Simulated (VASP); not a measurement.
## CaF2 (Fluorite): F into a neighbouring F vacancy

Aim: the barrier for one hop in CaF2 (Fluorite): F into a neighbouring F vacancy. The start is a cell from a database of measured crystal structures.

Program: VASP 6.6.1. Level of theory: PBEsol; plane waves and PAW (Ca_pv, F). Results are calculated unless marked as measured.

### 1. The host crystal

Symmetry: Fm-3m, No. 225, cubic system. Conventional cell: a = 5.462 Å, b = 5.462 Å, c = 5.462 Å, α = 90.00°, β = 90.00°, γ = 90.00°. Nearest to Ca lie 8 F at 2.37 Å. Nearest to F lie 4 Ca at 2.37 Å. Farther neighbours and most contacts between anions are not listed.

Structure file:

```cif
data_structure
_symmetry_space_group_name_H-M 'Fm-3m'
_symmetry_Int_Tables_number 225
_cell_length_a 5.4620
_cell_length_b 5.4620
_cell_length_c 5.4620
_cell_angle_alpha 90.000
_cell_angle_beta 90.000
_cell_angle_gamma 90.000
_cell_volume 162.95
loop_
_atom_site_label
_atom_site_type_symbol
_atom_site_symmetry_multiplicity
_atom_site_Wyckoff_symbol
_atom_site_fract_x
_atom_site_fract_y
_atom_site_fract_z
_atom_site_occupancy
Ca1 Ca 4 a 0.00000 0.00000 0.00000 1
F1 F 8 c 0.25000 0.25000 0.75000 1
```

### 2. Relax the host

The later steps need the crystal at this functional's own lattice; a raised cutoff keeps the stress reliable while the cell changes.

Contents of INCAR:

```
SYSTEM = CaF2
PREC = Accurate
ENCUT = 520
EDIFF = 1E-06
NELM = 120
ISMEAR = 0
SIGMA = 0.1
LREAL = .FALSE.
ALGO = Normal
GGA = PS
NBANDS = 17
LORBIT = 11
LWAVE = .FALSE.
LCHARG = .FALSE.
KPAR = 6
IBRION = 2
NSW = 40
ISIF = 3
EDIFFG = -0.02
POTIM = 0.4
```

Contents of POSCAR:

```
CaF2
1.0
    0.0000000000      2.7310000000      2.7310000000
    2.7310000000      0.0000000000      2.7310000000
    2.7310000000      2.7310000000      0.0000000000
Ca F
1 2
Direct
    0.0000000000      0.0000000000      0.0000000000
    0.7500000000      0.7500000000      0.7500000000
    0.2500000000      0.2500000000      0.2500000000
```

Contents of KPOINTS:

```
Automatic mesh
0
Gamma
6 6 6
0 0 0
```

PAW data sets: Ca_pv and F (PBE family, release 64).

Command:

```sh
$ mpirun -np 6 vasp_std
```

What it wrote:

```text
[banner, memory and clock lines left out]
running    6 mpi-ranks, on    1 nodes
 distrk:  each k-point on    1 cores,    6 groups
 distr:  one band on    1 cores,    1 groups

 POSCAR found type information on POSCAR CaF
 POSCAR found :  2 types and       3 ions
|                                                                             |
|           W    W    AA    RRRRR   N    N  II  N    N   GGGG   !!!           |
|           W    W   A  A   R    R  NN   N  II  NN   N  G    G  !!!           |
|           W    W  A    A  R    R  N N  N  II  N N  N  G       !!!           |
|           W WW W  AAAAAA  RRRRR   N  N N  II  N  N N  G  GGG   !            |
|           WW  WW  A    A  R   R   N   NN  II  N   NN  G    G                |
|           W    W  A    A  R    R  N    N  II  N    N   GGGG   !!!           |
|                                                                             |
|     For optimal performance we recommend to set                             |
|       NCORE = 2 up to number-of-cores-per-socket                            |
|     NCORE specifies how many cores store one orbital (NPAR=cpu/NCORE).      |
|     This setting can greatly improve the performance of VASP for DFT.       |
|     The default, NCORE=1 might be grossly inefficient on modern             |
|     multi-core architectures or massively parallel machines. Do your        |
|     Unfortunately you need to use the default for GW and RPA                |
|     calculations (for HF NCORE is supported but not extensively tested      |
|     yet).                                                                   |
|                                                                             |

|                                                                             |
|               ----> ADVICE to this user running VASP <----                  |
|                                                                             |
|     You enforced a specific xc type in the INCAR file but a different       |
|     [... a line on the potential file left out ...]
|     I HOPE YOU KNOW WHAT YOU ARE DOING!                                     |
|                                                                             |

 LDA part: xc-table for (Slater+PW92), standard interpolation
 POSCAR, INCAR and KPOINTS ok, starting setup
 FFT: planning ... GRIDC
 FFT: planning ... GRID_SOFT
 FFT: planning ... GRID
 WAVECAR not read
 entering main loop
       N       E                     dE             d eps       ncg     rms          rms(c)
DAV:   1     0.250471465319E+03    0.25047E+03   -0.97520E+03   576   0.198E+03
DAV:   2     0.161285927122E+02   -0.23434E+03   -0.22273E+03   689   0.386E+02
DAV:   3    -0.177674851729E+02   -0.33896E+02   -0.30416E+02   651   0.144E+02
DAV:   4    -0.189387532667E+02   -0.11713E+01   -0.11705E+01   692   0.279E+01
DAV:   5    -0.189638575987E+02   -0.25104E-01   -0.25102E-01   808   0.386E+00    0.634E+00
DAV:   6    -0.179078342194E+02    0.10560E+01   -0.48280E+00   845   0.231E+01    0.248E+00
DAV:   7    -0.179082022250E+02   -0.36801E-03   -0.92682E-02   594   0.310E+00    0.146E+00
DAV:   8    -0.179283788766E+02   -0.20177E-01   -0.36051E-02   670   0.231E+00    0.270E-01
DAV:   9    -0.179290155687E+02   -0.63669E-03   -0.42788E-03   794   0.648E-01    0.102E-01
DAV:  10    -0.179302223599E+02   -0.12068E-02   -0.15018E-03   551   0.400E-01    0.193E-02
DAV:  11    -0.179302291278E+02   -0.67679E-05   -0.44008E-05   734   0.734E-02    0.127E-02
DAV:  12    -0.179302354561E+02   -0.63283E-05   -0.14063E-05   568   0.364E-02    0.178E-03
DAV:  13    -0.179302357291E+02   -0.27302E-06   -0.89761E-07   617   0.134E-02
   1 F= -.17930236E+02 E0= -.17930236E+02  d E =-.179302E+02
 curvature:   0.00 expect dE= 0.000E+00 dE for cont linesearch  0.000E+00
 trial: gam= 0.00000 g(F)=  0.948E-47 g(S)=  0.121E-01 ort = 0.000E+00 (trialstep = 0.100E+01)
 search vector abs. value=  0.121E-01
 bond charge predicted
       N       E                     dE             d eps       ncg     rms          rms(c)
DAV:   1    -0.180290694618E+02   -0.98834E-01   -0.18909E+00   673   0.161E+01    0.241E+00
DAV:   2    -0.179439849268E+02    0.85085E-01   -0.42684E-01   802   0.622E+00    0.459E-01
DAV:   3    -0.179393296309E+02    0.46553E-02   -0.14387E-02   730   0.238E+00    0.247E-01
DAV:   4    -0.179374962063E+02    0.18334E-02   -0.27426E-03   643   0.147E+00    0.489E-02
DAV:   5    -0.179374783563E+02    0.17850E-04   -0.47508E-04   710   0.210E-01    0.143E-02
DAV:   6    -0.179374789406E+02   -0.58427E-06   -0.16883E-05   780   0.489E-02    0.911E-03
DAV:   7    -0.179374803574E+02   -0.14168E-05   -0.56003E-06   655   0.227E-02    0.204E-03
DAV:   8    -0.179374805745E+02   -0.21712E-06   -0.15703E-07   397   0.532E-03
   2 F= -.17937481E+02 E0= -.17937481E+02  d E =-.724485E-02
 trial-energy change:   -0.007245  1 .order   -0.007192   -0.012064   -0.002320
 step:   1.2289(harm=  1.2381)  dis= 0.00000  next Energy=   -17.937747 (dE=-0.751E-02)
 bond charge predicted
       N       E                     dE             d eps       ncg     rms          rms(c)
DAV:   1    -0.179425180877E+02   -0.50377E-02   -0.99543E-02   674   0.375E+00    0.549E-01
DAV:   2    -0.179380653440E+02    0.44527E-02   -0.22044E-02   801   0.140E+00    0.105E-01
DAV:   3    -0.179378184334E+02    0.24691E-03   -0.70748E-04   737   0.540E-01    0.565E-02
DAV:   4    -0.179377230644E+02    0.95369E-04   -0.14290E-04   648   0.334E-01    0.105E-02
DAV:   5    -0.179377233524E+02   -0.28798E-06   -0.23966E-05   701   0.468E-02    0.320E-03
DAV:   6    -0.179377237204E+02   -0.36802E-06   -0.74897E-07   495   0.112E-02
   3 F= -.17937724E+02 E0= -.17937724E+02  d E =-.748799E-02
 curvature:  -0.62 expect dE=-0.415E-05 dE for cont linesearch -0.415E-05
 trial: gam= 0.00000 g(F)=  0.476E-46 g(S)=  0.671E-05 ort =-0.285E-03 (trialstep = 0.105E+01)
 search vector abs. value=  0.671E-05
 reached required accuracy - stopping structural energy minimisation
```

The job ended after 10 s (6 MPI ranks of AMD EPYC 9R14 (Zen 4), shared host; peak memory 0.92 GiB; 54 s of CPU time).

Lines that name or quote the potential files are left out of all logs, and their timing lines are given in words.

From OUTCAR (step 2):

```text
ion  position               nearest neighbor table
   1  0.000  0.000  0.000-   2 2.37   2 2.37   2 2.37   2 2.37   3 2.37   3 2.37   3 2.37   3 2.37

  LATTYP: Found a face centered cubic cell.
 ALAT       =     5.4620000000

 Subroutine GETGRP returns: Found 48 space group operations
 (whereof 48 operations were pure point group operations)

The static configuration has the point symmetry O_h .

 Found     16 irreducible k-points:

   k-points           NKPTS =     16   k-points in BZ     NKDIM =     16   number of bands    NBANDS=     17

   dimension x,y,z NGX =    30 NGY =   30 NGZ =   30
   dimension x,y,z NGXF=    60 NGYF=   60 NGZF=   60

   ENCUT  =  520.0 eV  38.22 Ry    6.18 a.u.   7.18  7.18  7.18*2*pi/ulx,y,z

   NELECT =      22.0000    total number of electrons

 k-points in reciprocal lattice and weights: Automatic mesh
   0.00000000  0.00000000  0.00000000       0.005
   0.16666667  0.00000000  0.00000000       0.037
   0.33333333  0.00000000  0.00000000       0.037
   0.50000000  0.00000000  0.00000000       0.019
   0.16666667  0.16666667  0.00000000       0.028
   0.33333333  0.16666667  0.00000000       0.111
   0.50000000  0.16666667  0.00000000       0.111
  -0.33333333  0.16666667  0.00000000       0.111
  -0.16666667  0.16666667  0.00000000       0.056
[...]
-0.33333333  0.33333333  0.16666667       0.111
  -0.33333333  0.50000000  0.16666667       0.056

 average (electrostatic) potential at core
       1 -46.2215       2 -76.4161       3 -76.4161

 E-fermi :  -0.1757

 k-point     1 :       0.0000    0.0000    0.0000
  band No.  band energies     occupation
    ...
      7      -2.9314      2.00000
      8      -2.9314      2.00000
      9      -0.9650      2.00000
     10      -0.9650      2.00000
     11      -0.9650      2.00000
     12       6.5370      0.00000
     13       8.5278      0.00000
     14       8.5278      0.00000
     15      10.7488      0.00000
     16      10.7488      0.00000
    ...

 k-point     2 :       0.1667    0.0000    0.0000
  band No.  band energies     occupation
    ...
      7      -2.8023      2.00000
      8      -2.6975      2.00000
      9      -1.2827      2.00000
     10      -1.0956      2.00000
     11      -1.0956      2.00000
     12       7.2262      0.00000
     13       8.5901      0.00000
     14       8.5901      0.00000
     15      10.4942      0.00000
     16      10.6740      0.00000
    ...

 k-point     3 :       0.3333    0.0000    0.0000
  band No.  band energies     occupation
    ...
      7      -2.5031      2.00000
      8      -2.2467      2.00000
      9      -1.8006      2.00000
     10      -1.3844      2.00000
     11      -1.3844      2.00000
     12       8.4682      0.00000
     13       8.7102      0.00000
     14       8.7102      0.00000
     15      10.2361      0.00000
     16      10.5252      0.00000
    ...

  Total        0.0131858      0.0131858      0.0131858      0.0000000      0.0000000     -0.0000000
  in kB        0.5325871      0.5325871      0.5325871      0.0000000      0.0000000     -0.0000000
  external PRESSURE =       0.5325871 kB  Pullay stress =       0.0000000 kB

  energy-cutoff  :      520.00
  volume of cell :       39.67
      direct lattice vectors                 reciprocal lattice vectors
    -0.000000000  2.706860506  2.706860506    -0.184715836  0.184715836  0.184715836
     2.706860506 -0.000000000  2.706860506     0.184715836 -0.184715836  0.184715836
     2.706860506  2.706860506  0.000000000     0.184715836  0.184715836 -0.184715836

 POSITION                                       TOTAL-FORCE (eV/Angst)
 -----------------------------------------------------------------------------------
      0.00000      0.00000      0.00000        -0.000000     -0.000000     -0.000000
      4.06029      4.06029      4.06029        -0.000000     -0.000000     -0.000000
      1.35343      1.35343      1.35343         0.000000      0.000000      0.000000
 -----------------------------------------------------------------------------------
    total drift:                                0.000000     -0.000000      0.000000

  FREE ENERGIE OF THE ION-ELECTRON SYSTEM (eV)
  ---------------------------------------------------
  free  energy   TOTEN  =       -17.9377237204 eV

  energy  without entropy=      -17.9377237204  energy(sigma->0) =      -17.93772372

 reached required accuracy - stopping structural energy minimisation

 total charge
# of ion       s       p       d       tot
------------------------------------------
    1        0.187   6.210   0.584   6.981
    2        1.730   4.380   0.000   6.110
    3        1.730   4.380   0.000   6.110
--------------------------------------------------
tot          3.647  14.970   0.584  19.201

[... 3 further parts left out ...]
```

CONTCAR:

```
CaF2
   1.00000000000000
    -0.0000000000000000    2.7068605060184412    2.7068605060184412
     2.7068605060184412   -0.0000000000000000    2.7068605060184412
     2.7068605060184412    2.7068605060184412    0.0000000000000000
  Ca              F
     1     2
Direct
     0.0000000000000000    0.0000000000000000    0.0000000000000000
     0.7500000000000000    0.7500000000000000    0.7500000000000000
     0.2500000000000000    0.2500000000000000    0.2500000000000000
```

The gap is read on the k-mesh alone, so it is an upper bound where the band edges lie off the mesh. The PAW data sets were made with PBE, which is usual practice but a small mismatch for other functionals. The run keeps the 48 symmetry operations of its start, so it cannot find a distortion of lower symmetry.

Step by step:

```tsv
step	energy less that of the first step (eV)	largest force (eV/Å)	pressure (GPa)	volume (Å³)
1	0.0000	0.0000	-2.20	40.74
2	-0.0072	0.0000	-0.43	39.86
3	-0.0075	0.0000	0.05	39.67
```

```tsv
conventional cell, symmetrised	before	after	change
a (Å)	5.462	5.414	-0.9 %
b (Å)	5.462	5.414	-0.9 %
c (Å)	5.462	5.414	-0.9 %
volume (Å³/atom)	13.58	13.22	-2.6 %
```

Final coordinates:

```xyz
3
Lattice="0.0000 2.7069 2.7069 2.7069 0.0000 2.7069 2.7069 2.7069 0.0000" Properties=species:S:1:pos:R:3 pbc="T T T"
Ca    0.0000    0.0000    0.0000
F     4.0603    4.0603    4.0603
F     1.3534    1.3534    1.3534
```

Numbers from this step:

```yaml
electronic_cycles: 27
electrons: 22
free_energy_toten: -17.94 eV
fermi_energy: -0.1757 eV
metallic: no
gap_on_the_k_mesh: 7.236 eV
least_direct_gap_on_the_k_mesh: 7.502 eV
```

The run ended after 3 ionic steps, 0.007 eV below its first step, once forces and stress met EDIFFG = -0.02.

(Continued in part 2 of 6.)

[Lines on the potential files, build, host, timing and source positions are cut from VASP's logs without a mark.]

[Logs are printed without paths, hosts, clocks, repeated set-up lines and the standing remarks that a program may print on its own settings, such as how far it seeks lower states.]

[Hosts, paths, dates, database ids (printed as entryN), source tags and the programs' standing remarks are cut or masked in the printed files.]

[Runs that stopped without an error message from VASP are left out.]
